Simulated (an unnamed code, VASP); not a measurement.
**Cross-check of BiClO between VASP and the unnamed code**

Aim: how closely do two programs agree when they are given the same cell, functional and k mesh? The cell is taken from a series of runs on this material, whose earlier steps may have relaxed, scaled, displaced or heated it; both programs get it as it stands.

Program: unnamed-code development build. Level of theory: plane waves, with VASP 6.6.1 beside it; PBE0. Results are calculated unless marked as measured.

## 1. Starting point

The structure is tetragonal, space group P4/nmm (No. 129). Conventional cell: a = 3.886 Å, b = 3.886 Å, c = 7.349 Å, α = 90.00°, β = 90.00°, γ = 90.00°. Bi has 4 O at 2.32 Å and 4 Cl at 3.05 Å nearest. Nearest to Cl lie 4 Bi at 3.05 Å. Nearest to O lie 4 Bi at 2.32 Å. Farther neighbours and most contacts between anions are not listed.

## 2. The unnamed code: single point, PBE0

The unnamed code runs on its PAW soft_1 files.

A single point takes one fixed geometry, so differences don't come from the geometry; what else differs is listed under the comparison.

Input file input.yaml:

```yaml
crystal:
  lattice:
    - [3.88551, 0.0, 0.0]
    - [0.0, 3.88551, 0.0]
    - [0.0, 0.0, 7.3489]
  atoms:
    - { symbol: Bi, position: [0.0, 0.5, 0.6714037405] }
    - { symbol: Bi, position: [0.5, 0.0, 0.3285962595] }
    - { symbol: Cl, position: [0.5, 0.0, 0.8506442297] }
    - { symbol: Cl, position: [0.0, 0.5, 0.1493557703] }
    - { symbol: O, position: [0.5, 0.5, 0.5] }
    - { symbol: O, position: [0.0, 0.0, 0.5] }
kpoints:
  mp_grid: { grid: [4, 4, 2] }
scf:
  occupations: { method: fixed }
hamiltonian:
  xc: pbe0
  pseudopotentials: { kind: paw, paw: { folder: soft_1 } }
output:
  efg:
    quadrupole_moments_barn: { Bi: -0.516, Cl: -0.08112, O: -0.02558 }
```

On the command line:

```console
> dft run input.yaml --threads 4 --pin off --max-ram 8192MiB --backend cpu --events-out ev --progress --plain --runs-dir out
```

Numbers of over 12 decimals in the logs are rounded to 6 here.

What it wrote:

```text
Engine: dft (development build), aarch64-unknown-linux-gnu
Pseudopotentials: kind: paw
Pseudopotential: Bi, paw, valence charge 15, recommended cutoff 420 eV (normal), soft_1/Bi.paw
Pseudopotential: Cl, paw, valence charge 7, recommended cutoff 420 eV (normal), soft_1/Cl.paw
Pseudopotential: O, paw, valence charge 6, recommended cutoff 420 eV (normal), soft_1/O.paw
Functional definition: PBE0
  parameter a = 0.25
  parameter kappa = 0.804
  parameter beta = 0.066725
  exchange = (1 - a)*pbe_x(kappa = kappa, mu = beta*pi^2/3) + a*exact_x
  correlation = pbe_c(beta = beta)
davidson cushion auto → on  (no smearing: the cushion is to keep the highest requested band from converging to the state above it; pin scf.eigensolver.cushion to override)
Crystal: 6 atoms, lattice volume = 110.948 Å³
Basis set: ecut = 420 eV, 2177 PW (Γ)
Bands: 34, of which v1, the nominal top of the filled ones, is band 28 counted from 1 (27 counted from 0)
Symmetry: 16 space group operations
Space group: P4/nmm (ITA 129), of the structure as read, at distance tolerance 4.8e-5 Å
k-points: 12 of 32
Non-local potential: Bi, projectors of the file, l = 0: 2, l = 1: 2, l = 2: 2, l = 3: 1
Non-local potential: Cl, projectors of the file, l = 0: 2, l = 1: 2, l = 2: 1
Non-local potential: O, projectors of the file, l = 0: 2, l = 1: 2, l = 2: 1
PAW form: soft (Blöchl's): semilocal exchange-correlation on the pseudo side does not see the compensation charge
PAW frozen core: Bi, regenerated for the run's functional, and the local potential with it (the file was generated under x = pbe(κ = 0.804, μ = 0.219515), c = pbe(β = 0.066725))
PAW frozen core: Cl, regenerated for the run's functional, and the local potential with it (the file was generated under x = pbe(κ = 0.804, μ = 0.219515), c = pbe(β = 0.066725))
PAW frozen core: O, regenerated for the run's functional, and the local potential with it (the file was generated under x = pbe(κ = 0.804, μ = 0.219515), c = pbe(β = 0.066725))
PAW one-centre angular grid: Bi, 590 points (default); XC on 64 Gauss nodes
PAW one-centre angular grid: Cl, 110 points (default); XC on 64 Gauss nodes
PAW one-centre angular grid: O, 110 points (default); XC on 64 Gauss nodes
Initial density: superposition of atomic densities (chi_scale 0.1, normalization cell, long waves kept (reshape's long-wave potential 0.06 eV rms))
Initial wavefunctions: pseudopotential atomic-orbital guess
Functional: x = pbe(κ = 0.804, μ = 0.219515), c = pbe(β = 0.066725), warm-up for x = 0.75 pbe(κ = 0.804, μ = 0.219515) + 0.25 exact, c = pbe(β = 0.066725)
iter 1 solved again at ethr=3.39e-3 eV; its pass at ethr=1.00e-1 eV (dr2=1.90e0 eV) is discarded
SCF iter   1: F=—  HF=-28095.086173 eV  |F-HF|=—  |Δ(HF+E_count)|=         —  Δρ=4.10e-2  dr2=1.86e0  ethr=3.39e-3  ⟨swp⟩=3.1  Hψ=2160  notcnv=0
preconditioner: auto → none  [insulator: Δε(μ)=2.565 eV  Ē_g=17.037 eV  n_scr=28 (ndim 8)  ℏωp=26.4 eV  f_vac=0.004]
SCF iter   2: F=—  HF=-28095.036947 eV  |F-HF|=—  |Δ(HF+E_count)|=   4.92e-2  Δρ=3.78e-2  dr2=1.85e0  ethr=3.33e-3  ⟨swp⟩=4.0  Hψ=1111  notcnv=0
SCF iter   3: F=—  HF=-28094.833560 eV  |F-HF|=—  |Δ(HF+E_count)|=   2.03e-1  Δρ=1.75e-2  dr2=5.45e-1  ethr=3.31e-3  ⟨swp⟩=3.2  Hψ=996  notcnv=0
SCF iter   4: F=—  HF=-28094.792261 eV  |F-HF|=—  |Δ(HF+E_count)|=   4.13e-2  Δρ=8.66e-3  dr2=1.03e-1  ethr=9.72e-4  ⟨swp⟩=2.7  Hψ=916  notcnv=0
iter 5 solved again at ethr=1.03e-5 eV; its pass at ethr=1.84e-4 eV (dr2=5.75e-3 eV) is discarded
SCF iter   5: F=—  HF=-28094.792510 eV  |F-HF|=—  |Δ(HF+E_count)|=   2.49e-4  Δρ=1.82e-3  dr2=5.68e-3  ethr=1.03e-5  ⟨swp⟩=3.6  Hψ=1888  notcnv=0
SCF iter   6: F=-28094.792516 eV  HF=-28094.792459 eV  |F-HF|=5.73e-5  |Δ(HF+E_count)|=   5.16e-5  Δρ=3.76e-4  dr2=5.66e-5  ethr=1.01e-5  ⟨swp⟩=3.9  Hψ=1000  notcnv=0  defer=5
SCF 1 stopped early in 6 iterations: F = -28094.792516 eV  dr2 = 5.66e-5
  greatest PAW one-centre occupation: 0.991 electrons in one spin orbital (limit 2), on the Bi atom at site 1 (counted from 0), in its partial waves of l = 2
Initial density: handed on by an earlier stage of this run
Initial wavefunctions: those handed on with the density
Functional: x = 0.75 pbe(κ = 0.804, μ = 0.219515) + 0.25 exact, c = pbe(β = 0.066725)
Frozen-core exchange: fock
iter 1 solved again at ethr=1.07e-4 eV; its pass at ethr=1.00e-1 eV (dr2=5.97e-2 eV) is discarded
SCF iter   1: F=—  HF=-28096.927510 eV  |F-HF|=—  |Δ(HF+E_count)|=         —  Δρ=6.85e-3  dr2=5.85e-2  ethr=1.07e-4  ⟨swp⟩=4.6  Hψ=2091  notcnv=0
preconditioner: auto → none  [insulator: Δε(μ)=4.386 eV  Ē_g=19.674 eV  n_scr=28 (ndim 8)  ℏωp=26.4 eV  f_vac=0.009]
[...]
SCF 2 stopped early in 5 iterations: F = -28096.904860 eV  dr2 = 1.22e-5
  greatest PAW one-centre occupation: 0.990 electrons in one spin orbital (limit 2), on the Bi atom at site 1 (counted from 0), in its partial waves of l = 2
hybrid outer 1: dexx = +2.213e-2 eV
Frozen-core exchange: fock
[...]
preconditioner: auto → none  [insulator: Δε(μ)=4.383 eV  Ē_g=19.689 eV  n_scr=28 (ndim 8)  ℏωp=26.4 eV  f_vac=0.009]
[...]
SCF iter   6: F=-28096.930035 eV  HF=-28096.930035 eV  |F-HF|=4.95e-9  |Δ(HF+E_count)|=   3.66e-7  Δρ=8.02e-6  dr2=4.28e-8  ethr=3.18e-9  ⟨swp⟩=3.1  Hψ=988  notcnv=0
SCF 3 converged in 6 iterations: F = -28096.930035 eV  dr2 = 4.28e-8
hybrid outer 2: dexx = +4.456e-4 eV
Frozen-core exchange: fock
SCF iter   1: F=—  HF=-28096.930559 eV  |F-HF|=—  |Δ(HF+E_count)|=         —  Δρ=1.59e-4  dr2=3.36e-5  ethr=1.59e-7  ⟨swp⟩=3.8  Hψ=1290  notcnv=0
preconditioner: auto → none  [insulator: Δε(μ)=4.381 eV  Ē_g=19.690 eV  n_scr=28 (ndim 8)  ℏωp=26.4 eV  f_vac=0.009]
SCF iter   2: F=—  HF=-28096.930550 eV  |F-HF|=—  |Δ(HF+E_count)|=   8.62e-6  Δρ=1.20e-4  dr2=1.03e-5  ethr=6.00e-8  ⟨swp⟩=3.2  Hψ=1114  notcnv=0
SCF iter   3: F=—  HF=-28096.930548 eV  |F-HF|=—  |Δ(HF+E_count)|=   1.88e-6  Δρ=4.13e-5  dr2=2.88e-6  ethr=1.84e-8  ⟨swp⟩=3.2  Hψ=1084  notcnv=0
SCF iter   4: F=—  HF=-28096.930548 eV  |F-HF|=—  |Δ(HF+E_count)|=   5.95e-7  Δρ=1.75e-5  dr2=3.10e-7  ethr=5.13e-9  ⟨swp⟩=3.0  Hψ=968  notcnv=0
iter 5 solved again at ethr=4.24e-11 eV; its pass at ethr=5.54e-10 eV (dr2=2.38e-8 eV) is discarded
SCF iter   5: F=-28096.930548 eV  HF=-28096.930548 eV  |F-HF|=7.43e-9  |Δ(HF+E_count)|=   7.28e-8  Δρ=5.49e-6  dr2=2.37e-8  ethr=4.24e-11  ⟨swp⟩=2.9  Hψ=1894  notcnv=0
SCF 4 converged in 5 iterations: F = -28096.930548 eV  dr2 = 2.37e-8
hybrid outer 3: dexx = +1.063e-5 eV, Δε = 3.30e-3 eV (about 6.02e-4 eV left of the loop's levels)
Frozen-core exchange: fock
SCF iter   1: F=—  HF=-28096.930560 eV  |F-HF|=—  |Δ(HF+E_count)|=         —  Δρ=2.89e-5  dr2=1.05e-6  ethr=3.80e-9  ⟨swp⟩=3.9  Hψ=1230  notcnv=0
preconditioner: auto → none  [insulator: Δε(μ)=4.380 eV  Ē_g=19.690 eV  n_scr=28 (ndim 8)  ℏωp=26.4 eV  f_vac=0.009]
SCF iter   2: F=—  HF=-28096.930560 eV  |F-HF|=—  |Δ(HF+E_count)|=   2.74e-7  Δρ=2.01e-5  dr2=2.54e-7  ethr=1.88e-9  ⟨swp⟩=3.2  Hψ=1113  notcnv=0
SCF iter   3: F=-28096.930560 eV  HF=-28096.930560 eV  |F-HF|=7.11e-8  |Δ(HF+E_count)|=   3.92e-8  Δρ=7.66e-6  dr2=9.13e-8  ethr=4.54e-10  ⟨swp⟩=3.4  Hψ=1095  notcnv=0
SCF 5 converged in 3 iterations: F = -28096.930560 eV  dr2 = 9.13e-8
hybrid outer 4: dexx = +2.811e-7 eV, Δε = 5.78e-4 eV (about 1.26e-4 eV left of the loop's levels)
hybrid SCF converged: 4 outer / 19 inner (+6 warm-up), |dexx| = 2.81e-7 eV, tail = 5.46e-8 eV
Stability not checked: this state was not tested for a lower state beside it, because the functional holds exact exchange (a hybrid, or Hartree-Fock), whose exchange loop this test does not read (fock_operator; see scf.lower_state_search)
Free energy (F): -28096.930560 eV
Frozen-core exchange: fock
Harris-Foulkes:  -28096.930560 eV  (|F-HF|=7.11e-8)
Internal energy: -28096.930560 eV  (E = F + TS)
E sigma→0 (E₀):  -28096.930560 eV
Fermi energy:    6.775616 eV
--- Per-component energies (eV) ---
  E_band       = -314.440214
  E_kinetic    = 1145.764500
  E_local      = -4304.245638  (includes V_loc(G=0)·N_el)
  E_nonlocal   = 983.126328
  E_hartree    = 1667.210435
  E_xc         = -513.428719
  E_vxc        = -527.477370  (∫ρ·V_xc dr)
  E_exx        = -162.411128  (= α·E_x^exact, valence–valence)
  E_paw        = -22955.782777  (= ΣΔE_a)
  E_vpaw       = -621.198754  (= ΣTr[D̂ρ^β])
  E_aug_tail   = 0.002127  (compensation charges beyond the density's cutoff)
  E_ewald      = -3957.252574
  E_core_change = 0.086885  (= ΣΔE_core)
  E_smearing   = -0.000000  (= −TS)
  E_closure    = -0.000000  (closes the sum)
  Σ components = -28096.930560   (vs F -28096.930560, Δ=-3.64e-12)
--- PAW observables at the nuclei: V_zz in 10²¹ V/m², potentials from the cell's mean, atoms counted from 1 ---
  atom   1  Bi V_zz =   -13.669695   η = 0.0000   by run symmetry: allowed   C_q = +170.5544 MHz
            electrostatic potential = -17844.842410 V   contact ρ = 22080663.594153 e/Å³
  atom   2  Bi V_zz =   -13.669695   η = 0.0000   by run symmetry: allowed   C_q = +170.5544 MHz
            electrostatic potential = -17844.842410 V   contact ρ = 22080663.594153 e/Å³
  atom   3  Cl V_zz =    -3.282341   η = 0.0000   by run symmetry: allowed   C_q = +6.4382 MHz
            electrostatic potential = -1780.686283 V   contact ρ = 24266.125452 e/Å³
  atom   4  Cl V_zz =    -3.282341   η = 0.0000   by run symmetry: allowed   C_q = +6.4382 MHz
            electrostatic potential = -1780.686283 V   contact ρ = 24266.125452 e/Å³
  atom   5  O  V_zz =    -0.230245   η = 0.0000   by run symmetry: allowed   C_q = +0.1424 MHz
            electrostatic potential = -625.764552 V   contact ρ = 2161.702824 e/Å³
  atom   6  O  V_zz =    -0.230245   η = 0.0000   by run symmetry: allowed   C_q = +0.1424 MHz
            electrostatic potential = -625.764552 V   contact ρ = 2161.702824 e/Å³
--- Band table (eV; the first three rows and the last of 12) ---
  k-point 0: bands = [... 24 lower, 5.4828, 5.4828, 5.6648, 5.9820, 11.7243, 12.4227]
  k-point 1: bands = [... 24 lower, 5.7827, 5.7827, 6.3034, 6.3211, 11.1559, 11.6509]
  k-point 2: bands = [... 24 lower, 5.5122, 6.0595, 6.4247, 6.4444, 13.0245, 13.4398]
  k-point 11: bands = [... 24 lower, 5.1270, 5.1270, 5.8835, 5.8835, 13.2095, 13.2095]
  guard bands above this table: 4 of the run's 34 bands. The solve was not asked for them (output.publish_guard_bands: true or output.eigenvalues: true publishes all)
fft plans: ranked — 5 lengths (probe disabled); 5 noted on the structural route
```

Run time: 16 s. Hardware: 4 threads of Arm Neoverse V1, shared host; peak memory 1.3 GiB.

## 3. VASP: single point, PBE0

The same cell, functional and mesh now go to VASP, with its own data sets.

Lines of VASP's logs that name or quote its potential files are left out.

The run reads the wave functions of an earlier VASP run, which isn't shown here.

Input file INCAR:

```
SYSTEM = BiClO
PREC = Accurate
ENCUT = 520
EDIFF = 1E-06
NELM = 100
ISMEAR = 0
SIGMA = 0.01
LREAL = .FALSE.
ALGO = Normal
LHFCALC = .TRUE.
AEXX = 0.25
GGA = PE
LASPH = .TRUE.
NBANDS = 34
PRECFOCK = Fast
LORBIT = 11
LWAVE = .FALSE.
LCHARG = .FALSE.
KPAR = 4
NCORE = 2
ISIF = 2
```

Input file POSCAR:

```
BiClO
1.0
    3.8855100000      0.0000000000      0.0000000000
    0.0000000000      3.8855100000      0.0000000000
    0.0000000000      0.0000000000      7.3489000000
Bi Cl O
2 2 2
Direct
    0.0000000000      0.5000000000      0.6714037405
    0.5000000000      0.0000000000      0.3285962595
    0.5000000000      0.0000000000      0.8506442297
    0.0000000000      0.5000000000      0.1493557703
    0.5000000000      0.5000000000      0.5000000000
    0.0000000000      0.0000000000      0.5000000000
```

Input file KPOINTS:

```
Automatic mesh
0
Gamma
4 4 2
0 0 0
```

Potentials, in the order of the species: Bi_d, Cl and O (PBE family, release 64).

On the command line:

```console
> mpirun -np 8 vasp_std
```

What it wrote:

```text
[banner, memory and clock lines left out]
running    8 mpi-ranks, on    1 nodes
 distrk:  each k-point on    2 cores,    4 groups
 distr:  one band on    2 cores,    1 groups

 POSCAR found type information on POSCAR BiClO
 POSCAR found :  3 types and       6 ions
 LDA part: xc-table for (Slater+PW92), standard interpolation
 found WAVECAR, reading the header
 POSCAR, INCAR and KPOINTS ok, starting setup
 FFT: planning ... GRIDC
 FFT: planning ... GRID_SOFT
 FFT: planning ... GRID
 reading WAVECAR
 the WAVECAR file was read successfully
 initial charge from wavefunction
 entering main loop
       N       E                     dE             d eps       ncg     rms          rms(c)
DAV:   1    -0.388284616758E+02   -0.38828E+02   -0.96759E-01  1004   0.857E+00    0.103E+00
DAV:   2    -0.388549879837E+02   -0.26526E-01   -0.13593E-01   910   0.216E+00    0.739E-01
DAV:   3    -0.388513572647E+02    0.36307E-02   -0.14441E-02  1216   0.934E-01    0.453E-01
DAV:   4    -0.388505638214E+02    0.79344E-03   -0.21362E-03   958   0.317E-01    0.272E-01
DAV:   5    -0.388501875730E+02    0.37625E-03   -0.10420E-03   922   0.213E-01    0.148E-01
DAV:   6    -0.388501311793E+02    0.56394E-04   -0.17377E-04  1104   0.841E-02    0.936E-02
DAV:   7    -0.388500915114E+02    0.39668E-04   -0.27033E-05   980   0.523E-02    0.541E-02
DAV:   8    -0.388500865786E+02    0.49328E-05   -0.26250E-05   984   0.331E-02    0.298E-02
DAV:   9    -0.388500855244E+02    0.10541E-05   -0.29033E-06   762   0.156E-02    0.169E-02
DAV:  10    -0.388500858472E+02   -0.32270E-06   -0.23471E-06   622   0.118E-02
   1 F= -.38850086E+02 E0= -.38850086E+02  d E =-.159246E-58
```

Hardware: 8 MPI ranks of AMD EPYC 9R45 (Zen 5), shared host.

Parts of OUTCAR (step 3):

```text
ion  position               nearest neighbor table
   1  0.000  0.500  0.671-   5 2.32   6 2.32   6 2.32   5 2.32   3 3.05   3 3.05   3 3.05   3 3.05
                             2 3.73   2 3.73   2 3.73   2 3.73
   2  0.500  0.000  0.329-   5 2.32   6 2.32   5 2.32   6 2.32   4 3.05   4 3.05   4 3.05   4 3.05
                             1 3.73   1 3.73   1 3.73   1 3.73
   3  0.500  0.000  0.851-   1 3.05   1 3.05   1 3.05   1 3.05
   4  0.000  0.500  0.149-   2 3.05   2 3.05   2 3.05   2 3.05
   5  0.500  0.500  0.500-   1 2.32   2 2.32   2 2.32   1 2.32
   6  0.000  0.000  0.500-   1 2.32   2 2.32   1 2.32   2 2.32

  LATTYP: Found a simple tetragonal cell.
 ALAT       =     3.8855100000
 C/A-ratio  =     1.8913604649

 Subroutine GETGRP returns: Found 16 space group operations
 (whereof  8 operations were pure point group operations)

The static configuration has the point symmetry D_2d.
 The point group associated with its full space group is D_4h.

 Found     12 irreducible k-points:

   k-points           NKPTS =     12   k-points in BZ     NKDIM =     32   number of bands    NBANDS=     34

   dimension x,y,z NGX =    30 NGY =   30 NGZ =   56
   dimension x,y,z NGXF=    60 NGYF=   60 NGZF=  112

   ENCUT  =  520.0 eV  38.22 Ry    6.18 a.u.   7.22  7.22 13.66*2*pi/ulx,y,z

   NELECT =      56.0000    total number of electrons

 k-points in reciprocal lattice and weights: Automatic mesh
   0.00000000  0.00000000  0.00000000       0.031
   0.25000000  0.00000000  0.00000000       0.125
   0.50000000  0.00000000  0.00000000       0.062
   0.25000000  0.25000000  0.00000000       0.125
   0.50000000  0.25000000  0.00000000       0.125
   0.50000000  0.50000000  0.00000000       0.031
   0.00000000  0.00000000  0.50000000       0.031
   0.25000000  0.00000000  0.50000000       0.125
   0.50000000  0.00000000  0.50000000       0.062
   0.25000000  0.25000000  0.50000000       0.125
   0.50000000  0.25000000  0.50000000       0.125
   0.50000000  0.50000000  0.50000000       0.031

  exchange ACFDT corr.  =         0.00000000  see jH, gK, PRB 81, 115126

 average (electrostatic) potential at core
       1 -98.8061       2 -98.8061       3 -84.6270       4 -84.6270       5 -62.5310
       6 -62.5310

 E-fermi :   3.7394

 k-point     1 :       0.0000    0.0000    0.0000
  band No.  band energies     occupation
    ...
     24       1.9445      2.00000
     25       2.3355      2.00000
     26       2.3355      2.00000
     27       2.5184      2.00000
     28       2.8333      2.00000
     29       8.5916      0.00000
     30       9.2844      0.00000
     31      11.0022      0.00000
     32      11.0022      0.00000
     33      12.8387      0.00000
    ...

 k-point     2 :       0.2500    0.0000    0.0000
  band No.  band energies     occupation
    ...
     24       2.1077      2.00000
     25       2.3639      2.00000
     26       2.9074      2.00000
     27       3.2748      2.00000
     28       3.2984      2.00000
     29       9.8947      0.00000
     30      10.3009      0.00000
     31      10.4586      0.00000
     32      10.6504      0.00000
     33      11.3267      0.00000
    ...

 k-point     3 :       0.5000    0.0000    0.0000
  band No.  band energies     occupation
    ...
     24       2.3815      2.00000
     25       2.4946      2.00000
     26       2.4946      2.00000
     27       3.6262      2.00000
     28       3.6262      2.00000
     29      10.1372      0.00000
     30      10.1372      0.00000
     31      10.8201      0.00000
     32      10.8201      0.00000
     33      11.6120      0.00000
    ...

  Total        0.1875308      0.1875308      0.4275254      0.0000000     -0.0000000      0.0000000
  in kB        2.7081004      2.7081004      6.1738215      0.0000000     -0.0000000      0.0000000
  external PRESSURE =       3.8633408 kB  Pullay stress =       0.0000000 kB

  energy-cutoff  :      520.00
  volume of cell :      110.95
      direct lattice vectors                 reciprocal lattice vectors
     3.885510000  0.000000000  0.000000000     0.257366472  0.000000000  0.000000000
     0.000000000  3.885510000  0.000000000     0.000000000  0.257366472  0.000000000
     0.000000000  0.000000000  7.348900000     0.000000000  0.000000000  0.136074787

 POSITION                                       TOTAL-FORCE (eV/Angst)
 -----------------------------------------------------------------------------------
      0.00000      1.94276      4.93408        -0.000000     -0.000000     -0.279928
      1.94276      0.00000      2.41482        -0.000000     -0.000000      0.279928
      1.94276      0.00000      6.25130         0.000000     -0.000000      0.007404
      0.00000      1.94276      1.09760        -0.000000     -0.000000     -0.007404
      1.94276      1.94276      3.67445         0.000000      0.000000      0.000000
      0.00000      0.00000      3.67445         0.000000     -0.000000      0.000000
 -----------------------------------------------------------------------------------
    total drift:                                0.000005     -0.000003     -0.000002

  FREE ENERGIE OF THE ION-ELECTRON SYSTEM (eV)
  ---------------------------------------------------
  free  energy   TOTEN  =       -38.8500858472 eV

  energy  without entropy=      -38.8500858472  energy(sigma->0) =      -38.85008585

 total charge
# of ion       s       p       d       tot
------------------------------------------
    1        1.706   0.778  10.019  12.503
    2        1.706   0.778  10.019  12.503
    3        1.594   3.554   0.000   5.149
    4        1.594   3.554   0.000   5.149
    5        1.578   3.457   0.000   5.035
    6        1.578   3.457   0.000   5.035
--------------------------------------------------
tot          9.756  15.580  20.037  45.373

[... 3 further parts left out ...]
```

The run ends at a pressure of 0.39 GPa, with forces up to 0.28 eV/Å.

## 4. Side by side

Known differences besides the potentials themselves: exact exchange at q = 0 is treated differently, which shows on coarse meshes; VASP keeps PBE cores, the unnamed code makes them for the functional; fixed occupations in the unnamed code, narrow Gaussian smearing in VASP; the cutoff is 420 eV in the unnamed code and 520 eV in VASP; VASP takes a coarser grid for exact exchange (PRECFOCK = Fast). Total energies have different zeros and are not compared.

The two programs side by side:

```
              quantity  unnamed  VASP  difference
gap on the k mesh (eV)   4.380  4.404      -0.023
```

A gap on the mesh is an upper bound, since the band edges may lie between its points; neither run holds spin-orbit coupling, which can move the band edges of a compound of Bi.

## 5. Outcome

```
difference in gap on the k mesh (single point, PBE0) : -0.023 eV
```

**Reading.** The difference in gap on the k mesh is -0.023 eV (single point, PBE0), within the 0.08 eV picked in this series as the mark of a large difference. How closely two codes agree says nothing of how well the functional describes the real material.

[Lines on the potential files, build, host, timing and source positions are cut from VASP's logs without a mark.]

[Logs are printed without paths, hosts, clocks, repeated set-up lines and the standing remarks that a program may print on its own settings, such as how far it seeks lower states.]

[Hosts, paths, dates, database ids (printed as entryN), source tags and the programs' standing remarks are cut or masked in the printed files.]

[VASP runs that did not converge can be left out without a line of their own.]
